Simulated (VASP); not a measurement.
**Sr2MgAl3: Si into a neighbouring Sr vacancy**

Aim: the barrier for one hop in Sr2MgAl3: Si into a neighbouring Sr vacancy. The start is a cell from a database of measured crystal structures.

Program: VASP 6.6.1. Level of theory: PBE; plane waves and PAW (Sr_sv, Al, Mg), in the first sound run; inputs show where later runs differ. Results are calculated unless marked as measured.

Report form: the programs' logs are mostly left out.

### Step 1. The host crystal

Symmetry: P6_3/mmc, No. 194, hexagonal system. The conventional cell has a = 6.370 Å, b = 6.370 Å, c = 10.140 Å, α = 90.00°, β = 90.00°, γ = 120.00°. Sr has 9 Al at 3.64 to 3.72 Å and 3 Mg at 3.73 Å and 4 Sr at 3.86 to 3.87 Å nearest. Nearest to Al lie 2 Mg at 3.13 Å and 4 Al at 3.18 to 3.19 Å and 6 Sr at 3.64 to 3.72 Å. Mg has 6 Al at 3.13 Å and 6 Sr at 3.73 Å nearest. Farther neighbours are not listed.

As a file:

```cif
data_structure
_symmetry_space_group_name_H-M 'P 1'
_symmetry_Int_Tables_number 1
_cell_length_a 6.3699
_cell_length_b 6.3699
_cell_length_c 10.1400
_cell_angle_alpha 90.000
_cell_angle_beta 90.000
_cell_angle_gamma 120.000
_cell_volume 356.31
loop_
_atom_site_label
_atom_site_type_symbol
_atom_site_fract_x
_atom_site_fract_y
_atom_site_fract_z
_atom_site_occupancy
Sr1 Sr 0.66667 0.33333 0.94038 1
Sr2 Sr 0.33333 0.66667 0.44038 1
Sr3 Sr 0.66667 0.33333 0.55962 1
Sr4 Sr 0.33333 0.66667 0.05962 1
Al5 Al 0.66720 0.83360 0.75000 1
Al6 Al 0.83360 0.16640 0.25000 1
Al7 Al 0.16640 0.33280 0.75000 1
Al8 Al 0.33280 0.16640 0.25000 1
Al9 Al 0.16640 0.83360 0.75000 1
Al10 Al 0.83360 0.66720 0.25000 1
Mg11 Mg 0.00000 0.00000 0.50000 1
Mg12 Mg 0.00000 0.00000 0.00000 1
```

### Step 2. Relax the host

The later steps need the crystal at this functional's own lattice; a raised cutoff keeps the stress reliable while the cell changes.

File INCAR:

```
SYSTEM = Sr2MgAl3
PREC = Normal
ENCUT = 350
EDIFF = 1E-05
NELM = 120
ISMEAR = 1
SIGMA = 0.15
LREAL = Auto
ALGO = Fast
GGA = PE
NBANDS = 43
LORBIT = 11
LWAVE = .FALSE.
LCHARG = .FALSE.
NCORE = 5
LASPH = .TRUE.
IBRION = 2
NSW = 40
ISIF = 3
EDIFFG = -0.03
POTIM = 0.4
```

File POSCAR:

```
Sr2MgAl3
1.0
    6.3699000000      0.0000000000      0.0000000000
   -3.1849500000      5.5164952196      0.0000000000
    0.0000000000      0.0000000000     10.1400000000
Sr Al Mg
4 6 2
Direct
    0.6666666667      0.3333333333      0.9403800000
    0.3333333333      0.6666666667      0.4403800000
    0.6666666667      0.3333333333      0.5596200000
    0.3333333333      0.6666666667      0.0596200000
    0.6672000000      0.8336000000      0.7500000000
    0.8336000000      0.1664000000      0.2500000000
    0.1664000000      0.3328000000      0.7500000000
    0.3328000000      0.1664000000      0.2500000000
    0.1664000000      0.8336000000      0.7500000000
    0.8336000000      0.6672000000      0.2500000000
    0.0000000000      0.0000000000      0.5000000000
    0.0000000000      0.0000000000      0.0000000000
```

File KPOINTS:

```
Automatic mesh
0
Gamma
3 3 2
0 0 0
```

PAW data sets: Sr_sv, Al and Mg (PBE family, release 64).

On the command line:

```sh
mpirun -np 5 vasp_std
```

It took 53 s on 5 MPI ranks of Intel Xeon 6975P-C (Granite Rapids), shared host; peak memory 0.6 GiB; 4.1 min of CPU time.

The k-mesh is coarse for a metal. After so large a change of volume the plane waves of the start cell no longer fit, so the final stress carries a basis-set error. The run keeps the 24 symmetry operations of its start, so it cannot find a distortion of lower symmetry.

Relaxation path:

| step | energy less that of the first step (eV) | largest force (eV/Å) | pressure (GPa) | volume (Å³) |
| --- | --- | --- | --- | --- |
| 1 | 0.0000 | 0.2337 | -4.90 | 356.31 |
| 2 | -0.8557 | 0.2420 | -2.22 | 320.16 |
| 3 | -0.9983 | 0.2516 | -0.18 | 302.91 |
| 4 | -0.9997 | 0.2599 | 0.08 | 300.89 |
| 5 | -1.0269 | 0.2326 | 0.09 | 300.58 |
| 6 | -1.0791 | 0.1273 | 0.14 | 299.64 |
| 7 | -1.0180 | 0.3170 | 0.57 | 297.73 |
| 8 | -1.0866 | 0.0607 | 0.19 | 299.21 |
| 9 | -1.0868 | 0.0591 | 0.20 | 299.15 |
| 10 | -1.0911 | 0.0274 | -0.11 | 301.34 |
| 11 | -1.0911 | 0.0198 | -0.14 | 301.61 |
| 12 | -1.0918 | 0.0045 | -0.01 | 300.60 |

| conventional cell, symmetrised | before | after | change |
| --- | --- | --- | --- |
| a (Å) | 6.370 | 6.029 | -5.4 % |
| b (Å) | 6.370 | 6.029 | -5.4 % |
| c (Å) | 10.140 | 9.549 | -5.8 % |
| volume (Å³/atom) | 29.69 | 25.05 | -15.6 % |

The atoms that moved most (Å, as changes of fractional coordinates times the final cell):

| atom | dx | dy | dz | length |
| --- | --- | --- | --- | --- |
| Sr4 | 0.000 | 0.000 | 0.081 | 0.081 |
| Sr2 | 0.000 | 0.000 | -0.081 | 0.081 |
| Sr1 | 0.000 | 0.000 | -0.081 | 0.081 |
| Sr3 | 0.000 | 0.000 | 0.081 | 0.081 |
| Al8 | 0.066 | 0.038 | 0.000 | 0.077 |
| Al5 | -0.066 | -0.038 | 0.000 | 0.077 |
| Al7 | 0.000 | 0.077 | 0.000 | 0.077 |
| Al10 | 0.000 | -0.077 | 0.000 | 0.077 |

The relaxed structure:

```xyz
12
Lattice="6.0291 0.0000 0.0000 -3.0145 5.2213 0.0000 0.0000 0.0000 9.5491" Properties=species:S:1:pos:R:3 pbc="T T T"
Sr    3.0145    1.7404    8.8986
Sr    0.0000    3.4809    4.1241
Sr    3.0145    1.7404    5.4250
Sr    0.0000    3.4809    0.6505
Al    1.4434    4.3143    7.1618
Al    4.4580    0.9071    2.3873
Al    0.0000    1.8142    7.1618
Al    1.5711    0.9071    2.3873
Al   -1.4434    4.3143    7.1618
Al    3.0145    3.4072    2.3873
Mg    0.0000    0.0000    4.7746
Mg    0.0000    0.0000    0.0000
```

This step gave:

- electronic cycles: 116
- electrons: 62
- free energy (TOTEN): -33.77 eV
- energy at zero smearing: -33.77 eV
- Fermi energy: 4.082 eV
- labelled metallic, from the levels on this mesh: yes

The run ended after 12 ionic steps, 1.092 eV below its first step, once forces and stress met EDIFFG = -0.03.

An edge changed by 6 % against the database cell. In a metal the coarse mesh may share the blame.

### Step 3. Relax the host again, on a new basis

The volume changed by more than 5 %, so the plane waves of the start no longer fit; a second relaxation removes that error.

INCAR, as its differences from that of step 2:

```diff
@@ -17,3 +17,3 @@
 IBRION = 2
-NSW = 40
+NSW = 30
 ISIF = 3
```

File POSCAR:

```
Sr2MgAl3
1.0
    6.0290813999      0.0000000000      0.0000000000
   -3.0145406999      5.2213376538      0.0000000000
    0.0000000000      0.0000000000      9.5491033943
Sr Al Mg
4 6 2
Direct
    0.6666666667      0.3333333333      0.9318812417
    0.3333333333      0.6666666667      0.4318812417
    0.6666666667      0.3333333333      0.5681187583
    0.3333333333      0.6666666667      0.0681187583
    0.6525482742      0.8262741371      0.7500000000
    0.8262741371      0.1737258629      0.2500000000
    0.1737258629      0.3474517258      0.7500000000
    0.3474517258      0.1737258629      0.2500000000
    0.1737258629      0.8262741371      0.7500000000
    0.8262741371      0.6525482742      0.2500000000
    0.0000000000      0.0000000000      0.5000000000
    0.0000000000      0.0000000000      0.0000000000
```

KPOINTS is that of step 2.

On the command line:

```sh
mpirun -np 5 vasp_std
```

The job ended after 6.2 s (5 MPI ranks; peak memory 0.6 GiB; 26 s of CPU time).

Little changed from the start: no atom moved by 0.005 Å and no cell edge by 0.1 %.

Numbers from this step:

```yaml
electronic_cycles: 15
free_energy_toten: -33.76 eV
energy_at_zero_smearing: -33.76 eV
fermi_energy: 4.083 eV
```

The start already met the threshold, so nothing moved.

### Step 4. Relax the start

This step: PBE; plane waves and PAW (Sr_sv, Si, Al, Mg) (VASP 6.6.1).

System of this step: Sr6Mg4Al12Si. The cell holds 23 atoms: 6 Sr, 1 Si, 12 Al and 4 Mg. Cell: a = 6.029 Å, b = 6.029 Å, c = 19.098 Å, α = 90.0°, β = 90.0°, γ = 120.0°. It derives from Sr2MgAl3. The structure's axis is c. Nearest the centre at fractional (0.667, 0.333, 0.375): Si7 at 1.74 Å, Al12 at 2.98 Å, Al8 at 2.99 Å, Al16 at 3.01 Å, Mg23 at 4.19 Å, Mg20 at 4.20 Å, Sr2 at 4.60 Å, Sr6 at 4.61 Å.

A path needs two true minima; the start is relaxed with symmetry off.

File INCAR:

```
SYSTEM = Sr6Mg4Al12Si
PREC = Normal
ENCUT = 280
EDIFF = 1E-05
NELM = 120
ISMEAR = 1
SIGMA = 0.15
LREAL = Auto
ALGO = Fast
GGA = PE
NBANDS = 77
LORBIT = 11
LWAVE = .FALSE.
LCHARG = .FALSE.
NCORE = 5
LASPH = .TRUE.
IBRION = 2
NSW = 60
ISIF = 2
EDIFFG = -0.05
POTIM = 0.4
MAXMIX = 40
ISYM = 0
```

File POSCAR:

```
Sr6Mg4Al12Si
1.0
    6.0290813999      0.0000000000      0.0000000000
   -3.0145406999      5.2213376538      0.0000000000
    0.0000000000      0.0000000000     19.0982067886
Sr Si Al Mg
6 1 12 4
Direct
    0.6693866354      0.3364804891      0.9662866607
    0.3307443824      0.6701345745      0.2164080726
    0.3326650904      0.6688926024      0.7163224078
    0.6676968140      0.3334422029      0.7846319073
    0.3305783193      0.6660426506      0.0335544948
    0.3353959353      0.6668188197      0.5337531130
    0.6635802978      0.3323481749      0.2840679058
    0.6541124434      0.8312309658      0.3760542606
    0.6399367849      0.8190383927      0.8748169754
    0.8252827968      0.1745442087      0.1252275836
    0.8311697859      0.1694663385      0.6246045650
    0.1817408343      0.3499288803      0.3756943724
    0.1688643495      0.3411388792      0.8751753722
    0.3454627065      0.1690245693      0.1242845122
    0.3454033332      0.1701070522      0.6248970898
    0.1741107598      0.8264104479      0.3744698019
    0.1774022556      0.8296876951      0.8753359984
    0.8249611325      0.6553508215      0.1244748826
    0.8271378304      0.6484428610      0.6259576472
   -0.0024581820     -0.0047832528      0.2496712786
    0.0007019259      0.0010449098      0.7489714342
   -0.0032911908      0.0007644958     -0.0004887889
    0.0022358776      0.0029092910      0.4982733590
```

File KPOINTS:

```
Automatic mesh
0
Gamma
4 4 1
0 0 0
```

PAW data sets: Sr_sv, Si, Al and Mg (PBE family, release 64).

On the command line:

```sh
mpirun -np 5 vasp_std
```

Wall time 6.6 min (5 MPI ranks); peak memory 0.75 GiB.

Step by step:

| step | energy less that of the first step (eV) | largest force (eV/Å) |
| --- | --- | --- |
| 1 | 0.0000 | 0.3701 |
| 2 | -0.0328 | 0.3483 |
| 3 | -0.1053 | 0.2551 |
| 4 | -0.1320 | 0.2946 |
| 5 | -0.1407 | 0.2691 |
| 6 | -0.1683 | 0.3095 |
| 7 | -0.2167 | 0.4165 |
| 8 | -0.2202 | 0.4447 |
| 9 | -0.2454 | 0.4701 |
| 10 | -0.3020 | 0.4209 |
| 11 | -0.1012 | 1.2968 |
| 12 | -0.3066 | 0.3816 |
| 13 | -0.3598 | 0.3070 |
| 14 | -0.4159 | 0.4404 |
| 15 | -0.4685 | 0.1960 |
| 16 | -0.4879 | 0.2398 |
| 17 | -0.4885 | 0.2100 |
| 18 | -0.5130 | 0.1347 |
| 19 | -0.5197 | 0.1770 |
| 20 | -0.5269 | 0.1117 |
| 21 | -0.5394 | 0.0451 |

The atoms that moved most (Å):

| atom | dx | dy | dz | length |
| --- | --- | --- | --- | --- |
| Si7 | -0.031 | -0.021 | -0.885 | 0.886 |
| Sr2 | 0.008 | -0.028 | 0.183 | 0.186 |
| Al12 | 0.103 | -0.064 | 0.041 | 0.128 |
| Al14 | -0.060 | -0.011 | 0.092 | 0.110 |
| Mg20 | -0.001 | 0.019 | 0.100 | 0.102 |
| Al16 | -0.029 | 0.059 | 0.067 | 0.094 |
| Sr6 | -0.004 | 0.003 | -0.090 | 0.091 |
| Al18 | -0.011 | 0.003 | 0.089 | 0.090 |

The relaxed structure:

```xyz
23
Lattice="6.0291 0.0000 0.0000 -3.0145 5.2213 0.0000 0.0000 0.0000 19.0982" Properties=species:S:1:pos:R:3 pbc="T T T"
Sr    3.0036    1.7310   18.4842
Sr   -0.0184    3.4713    4.3163
Sr    0.0002    3.4804   13.6384
Sr    3.0129    1.7367   14.9802
Sr   -0.0211    3.4694    0.7129
Sr    0.0081    3.4849   10.1032
Si    2.9682    1.7146    4.5402
Al    1.4814    4.4075    7.2179
Al    1.4331    4.3096   16.7420
Al    4.4586    0.8709    2.4655
Al    4.4686    0.9065   11.9415
Al    0.1442    1.7631    7.2163
Al   -0.0046    1.8138   16.7454
Al    1.5132    0.8717    2.4653
Al    1.5638    0.9023   11.9451
Al   -1.4702    4.3742    7.2189
Al   -1.4460    4.3069   16.7444
Al    2.9870    3.4247    2.4661
Al    3.0222    3.4146   11.9356
Mg   -0.0016   -0.0056    4.8684
Mg   -0.0021   -0.0050   14.3656
Mg   -0.0163   -0.0140   -0.0055
Mg    0.0072    0.0004    9.5920
```

This step gave:

```
electronic cycles       : 241
electrons               : 108
free energy (TOTEN)     : -67.1816 eV
energy at zero smearing : -67.1817 eV
Fermi energy            : 3.616 eV
```

The run ended after 21 ionic steps, 0.539 eV below its first step, once the forces on the free atoms met EDIFFG = -0.05.

Si moved by 0.89 Å, so this state is no longer the site that was set up, and the path will join the minima actually found.

### Step 5. Relax the end

The end state is relaxed in the same way, so that both ends share their errors.

INCAR is that of step 4.

File POSCAR:

```
Sr6Mg4Al12Si
1.0
    6.0290813999      0.0000000000      0.0000000000
   -3.0145406999      5.2213376538      0.0000000000
    0.0000000000      0.0000000000     19.0982067886
Sr Si Al Mg
6 1 12 4
Direct
    0.6698560029      0.3380242652      0.9656290451
    0.3320843656      0.6695480886      0.2162060347
    0.3356440425      0.6653443400      0.7143888329
    0.6654478748      0.3316256171      0.7848713128
    0.3308522310      0.6604198030      0.0328077820
    0.3375669851      0.6692704631      0.5333889044
    0.6675165581      0.3350400743      0.4664311426
    0.6559462188      0.8272565889      0.3749006940
    0.6537115868      0.8303180924      0.8726428632
    0.8258773844      0.1738522677      0.1235073479
    0.8261308196      0.1712311726      0.6259031684
    0.1745908163      0.3500148745      0.3762763959
    0.1733189410      0.3440973320      0.8734141772
    0.3530549991      0.1732995653      0.1242789219
    0.3475636689      0.1729926740      0.6258923793
    0.1738647448      0.8263268040      0.3742516787
    0.1733034598      0.8223139767      0.8756973319
    0.8284093201      0.6467080618      0.1224173185
    0.8332002610      0.6623078339      0.6239518127
   -0.0030208728      0.0022560078      0.2491195806
   -0.0023453364     -0.0013334417      0.7505571226
   -0.0008122850      0.0010644124     -0.0001848689
   -0.0034145264     -0.0012250740      0.4990047237
```

KPOINTS is that of step 4.

On the command line:

```sh
mpirun -np 5 vasp_std
```

Run time: 4.5 min. Hardware: 5 MPI ranks; peak memory 0.74 GiB.

Step by step:

| step | energy less that of the first step (eV) | largest force (eV/Å) |
| --- | --- | --- |
| 1 | 0.0000 | 0.3603 |
| 2 | -0.0318 | 0.3346 |
| 3 | -0.1044 | 0.2374 |
| 4 | -0.1507 | 0.3246 |
| 5 | -0.1866 | 0.3836 |
| 6 | -0.2418 | 0.4859 |
| 7 | -0.2896 | 0.4907 |
| 8 | -0.3565 | 0.3617 |
| 9 | -0.3581 | 0.2668 |
| 10 | -0.4169 | 0.2453 |
| 11 | -0.4653 | 0.2668 |
| 12 | -0.5051 | 0.2118 |
| 13 | -0.5051 | 0.2184 |
| 14 | -0.5320 | 0.0910 |
| 15 | -0.5367 | 0.0906 |
| 16 | -0.5438 | 0.0480 |

The atoms that moved most (Å):

| atom | dx | dy | dz | length |
| --- | --- | --- | --- | --- |
| Si7 | 0.003 | 0.001 | 0.889 | 0.889 |
| Sr6 | -0.012 | -0.011 | -0.192 | 0.192 |
| Al12 | -0.008 | -0.077 | -0.104 | 0.129 |
| Al11 | 0.032 | 0.000 | -0.093 | 0.098 |
| Al15 | -0.035 | -0.011 | -0.088 | 0.095 |
| Al8 | 0.038 | 0.016 | -0.074 | 0.085 |
| Mg23 | 0.023 | 0.006 | -0.080 | 0.084 |
| Al16 | -0.049 | 0.024 | -0.063 | 0.084 |

The relaxed structure:

```cif
data_structure
_symmetry_space_group_name_H-M 'P 1'
_symmetry_Int_Tables_number 1
_cell_length_a 6.0291
_cell_length_b 6.0291
_cell_length_c 19.0982
_cell_angle_alpha 90.000
_cell_angle_beta 90.000
_cell_angle_gamma 120.000
_cell_volume 601.21
loop_
_atom_site_label
_atom_site_type_symbol
_atom_site_fract_x
_atom_site_fract_y
_atom_site_fract_z
_atom_site_occupancy
Sr1 Sr 0.66777 0.33415 0.96512 1
Sr2 Sr 0.33350 0.66555 0.21912 1
Sr3 Sr 0.33516 0.66796 0.71285 1
Sr4 Sr 0.66789 0.33393 0.78196 1
Sr5 Sr 0.33350 0.66616 0.03482 1
Sr6 Sr 0.33463 0.66722 0.52334 1
Si7 Si 0.66807 0.33525 0.51300 1
Al8 Al 0.66388 0.83041 0.37101 1
Al9 Al 0.65262 0.82634 0.87351 1
Al10 Al 0.82750 0.17237 0.12333 1
Al11 Al 0.83137 0.17116 0.62105 1
Al12 Al 0.16587 0.33535 0.37083 1
Al13 Al 0.17448 0.34880 0.87341 1
Al14 Al 0.34622 0.17219 0.12340 1
Al15 Al 0.34073 0.17092 0.62130 1
Al16 Al 0.16801 0.83096 0.37094 1
Al17 Al 0.17530 0.82694 0.87326 1
Al18 Al 0.82773 0.65444 0.12361 1
Al19 Al 0.83096 0.66095 0.62125 1
Mg20 Mg 0.00023 0.99876 0.24630 1
Mg21 Mg 0.00104 0.00112 0.75056 1
Mg22 Mg 0.00099 0.99993 0.99658 1
Mg23 Mg 0.00090 0.99988 0.49480 1
```

This step gave:

```
electronic cycles   : 184
free energy (TOTEN) : -67.1858 eV
Fermi energy        : 3.614 eV
```

The run ended after 16 ionic steps, 0.544 eV below its first step, once the forces on the free atoms met EDIFFG = -0.05.

Si moved by 0.89 Å, so this state is no longer the site that was set up, and the path will join the minima actually found.

(Part 1 of 2 ends here.)

[Lines on the potential files, build, host, timing and source positions are cut from VASP's logs without a mark.]

[Logs are printed without paths, hosts, clocks, repeated set-up lines and the standing remarks that a program may print on its own settings, such as how far it seeks lower states.]

[Hosts, paths, dates, database ids (printed as entryN), source tags and the programs' standing remarks are cut or masked in the printed files.]

[Runs that stopped without an error message from VASP are left out.]
